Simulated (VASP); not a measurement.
# Al₃Pd₂, self-consistent run: which settings are enough?

Al₃Pd₂, P1 (no. 1), 60 atoms in the cell. PBEsol; PAW potentials Pd, Al (PBE set). VASP 6.6.1.

Wanted: energy within 2 meV/atom; forces within 0.01 eV/Å.

What the run is for: forces in a large cell; Accuracy asked: standard; Cell repeated: 2 × 2 × 3.

POSCAR:
```
Al3Pd2
1.0
    8.4243070736      0.0000000000      0.0000000000
   -4.2121535368      7.2956639350      0.0000000000
    0.0000000000      0.0000000000     15.5171533500
Pd Al
24 36
Direct
    0.3371880000      0.1680580000      0.2805390000
    0.3401780000      0.1667750000      0.6160090000
    0.3347090000      0.1700180000      0.9499050000
    0.3368160000      0.6633140000      0.2842010000
    0.3334890000      0.6735780000      0.6165010000
    0.3337410000      0.6638280000      0.9497040000
    0.8313270000      0.1576980000      0.2803540000
    0.8284130000      0.1710850000      0.6105410000
    0.8279380000      0.1661650000      0.9516930000
    0.8459080000      0.6727230000      0.2801880000
    0.8413400000      0.6700740000      0.6140760000
    0.8273140000      0.6642300000      0.9472880000
    0.1678670000      0.3301850000      0.0519240000
    0.1679390000      0.3289860000      0.3875180000
    0.1787970000      0.3380520000      0.7171990000
[... 32 lines left out ...]
    0.6734940000      0.8359050000      0.8826930000
   -0.0069710000     -0.0037530000     -0.0008300000
    0.0031040000      0.0052080000      0.3326430000
   -0.0052710000     -0.0035050000      0.6694350000
    0.0106920000      0.5081940000      0.0008710000
    0.0036860000      0.4967710000      0.3326690000
   -0.0011650000      0.5020650000      0.6662300000
    0.5023900000     -0.0028210000      0.0004750000
    0.5064860000      0.0052740000      0.3323490000
    0.5022610000     -0.0016630000      0.6688870000
    0.5011190000      0.4989150000     -0.0004850000
    0.4964440000      0.4960540000      0.3317050000
    0.4967450000      0.5028130000      0.6692590000
```

The series start from Plane-wave cutoff (eV): 290; Projection operators (LREAL): Auto, ROPT -0.00025; Precision mode (PREC): Normal; Electronic threshold (eV): 1e-5; Parallel layout: defaults; Program: vasp_std; Bands a block (NSIM): NSIM=4. Each series keeps the choices made before it, and each single choice may use up half of a tolerance.

## Plane-wave cutoff (eV)

| Plane-wave cutoff (eV) | Energy less reference (meV/atom) | Forces, largest deviation (eV/Å) | SCF iterations | Time (s) |
|---|---|---|---|---|
| 220 | 21.3 | 0.099 | 16 | 21 |
| 250 | 3.4 | 0.018 | 16 | 20 |
| 290 | -2.0 | 0.009 | 16 | 24 |
| 320 | -1.8 | 0.010 | 16 | 24 |
| 400 (reference) | 0.0 | 0.000 | 14 | 27 |

Chosen: 400; the next looser run is off by more than half of the tolerance, so convergence isn't shown beyond this value.

## Projection operators (LREAL)

| Projection operators (LREAL) | Energy less reference (meV/atom) | Forces, largest deviation (eV/Å) | SCF iterations | Time (s) |
|---|---|---|---|---|
| Auto, ROPT -0.005 | -7.0 | 0.159 | 14 | 23 |
| Auto, ROPT -0.002 | -3.1 | 0.159 | 14 | 24 |
| Auto, ROPT -0.001 | -0.6 | 0.049 | 14 | 36 |
| Auto, ROPT -0.0005 | -0.2 | 0.013 | 14 | 54 |
| Auto, ROPT -0.00025 | -0.1 | 0.002 | 14 | 27 |
| Auto, ROPT -0.0001 | -0.3 | 0.002 | 14 | 53 |
| False (reference) | 0.0 | 0.000 | 14 | 92 |

Chosen: Auto, ROPT -0.00025, the loosest value from which every tighter one stays within half of the tolerance.

## Precision mode (PREC)

| Precision mode (PREC) | Energy less reference (meV/atom) | Forces, largest deviation (eV/Å) | SCF iterations | Time (s) |
|---|---|---|---|---|
| SingleN | -0.7 | 0.010 | 14 | 44 |
| Normal | 0.0 | 0.003 | 14 | 27 |
| Accurate (reference) | 0.0 | 0.000 | 14 | 67 |

Chosen: Normal.

## Electronic threshold (eV)

| Electronic threshold (eV) | Energy less reference (meV/atom) | Forces, largest deviation (eV/Å) | SCF iterations | Time (s) |
|---|---|---|---|---|
| 0.001 | 0.0 | 0.007 | 11 | 27 |
| 0.0001 | 0.0 | 0.001 | 13 | 32 |
| 1e-5 | 0.0 | 0.001 | 14 | 27 |
| 1e-6 | 0.0 | 0.000 | 17 | 43 |
| 1e-7 (reference) | 0.0 | 0.000 | 19 | 47 |

Chosen: 0.0001.

## Parallel layout

| Parallel layout | Energy less reference (meV/atom) | Forces, largest deviation (eV/Å) | SCF iterations | Time (s) |
|---|---|---|---|---|
| defaults | 0.0 | 0.000 | 13 | 32 |
| NCORE=2 | 0.0 | 0.000 | 13 | 36 |
| NCORE=4 | 0.0 | 0.000 | 13 | 30 |
| NCORE=8 | 0.0 | 0.000 | 13 | 29 |
| NPAR=2 | 0.0 | 0.000 | 13 | 26 |

Chosen: defaults; no other choice that stays within half of the tolerance saves 30 % of the time.

## Program

| Program | Energy less reference (meV/atom) | Forces, largest deviation (eV/Å) | SCF iterations | Time (s) |
|---|---|---|---|---|
| vasp_std | 0.0 | 0.000 | 13 | 32 |
| vasp_gam | 0.0 | 0.001 | 13 | 24 |

Chosen: vasp_std.

## Bands a block (NSIM)

| Bands a block (NSIM) | Energy less reference (meV/atom) | Forces, largest deviation (eV/Å) | SCF iterations | Time (s) |
|---|---|---|---|---|
| NSIM=4 | 0.0 | 0.000 | 13 | 32 |
| NSIM=1 | 0.0 | 0.000 | 13 | 31 |
| NSIM=2 | 0.0 | 0.000 | 13 | 30 |
| NSIM=8 | 0.0 | 0.001 | 13 | 27 |
| NSIM=16 | 0.0 | 0.001 | 14 | 31 |

Chosen: NSIM=4.

## All choices together

| Input | Energy less reference (meV/atom) | Forces, largest deviation (eV/Å) | Time (s) |
|---|---|---|---|
| the program's defaults (naive) | 2.5 | 0.047 | 19 |
| chosen settings | -0.1 | 0.003 | 32 |
| reference settings throughout | 0.0 | 0.000 | 93 |

The chosen settings stay within the tolerance of the reference run, but the reference itself isn't shown to be converged in: Plane-wave cutoff (eV).

## The input

INCAR:
```
GGA = PS
ISMEAR = 1
SIGMA = 0.1
LWAVE = F
LCHARG = F
ISIF = 2
ISYM = 0
PREC = Normal
LASPH = T
LREAL = Auto
ALGO = Normal
EDIFF = 1E-4
NELM = 120
GGA_COMPAT = F
ENCUT = 400
ROPT = -0.00025 -0.00025
NSIM = 4
```

KPOINTS:
```
k-points
0
Gamma
  1 1 1
```

Commands:
```
cat potpaw_PBE.64/Pd/POTCAR potpaw_PBE.64/Al/POTCAR > POTCAR
mpirun -np 8 vasp_std > vasp.out
```

Limits: Only the k mesh 1 × 1 × 1 was run, so its error is untested.

The chosen input took VASP 6.6.1 32 s on 8 cores (Intel Xeon Platinum 8259CL @ 2.50GHz (Skylake/Cascade Lake)), a shared host.

## An input that fails: Gamma-only program on a mesh of k points

VASP's message: You are using the Gamma-point-only version with more than one k-point or some other non-Gamma k-point.

k mesh: 1 × 1 × 1 becomes 2 × 2 × 2.

Changes against the starting input:
```
- NELM = 120
+ NELM = 92
- vasp_std
+ vasp_gam
(KPOINTS)
-k-points
+Automatic mesh
-  1 1 1
+  2 2 2
+  0 0 0
```
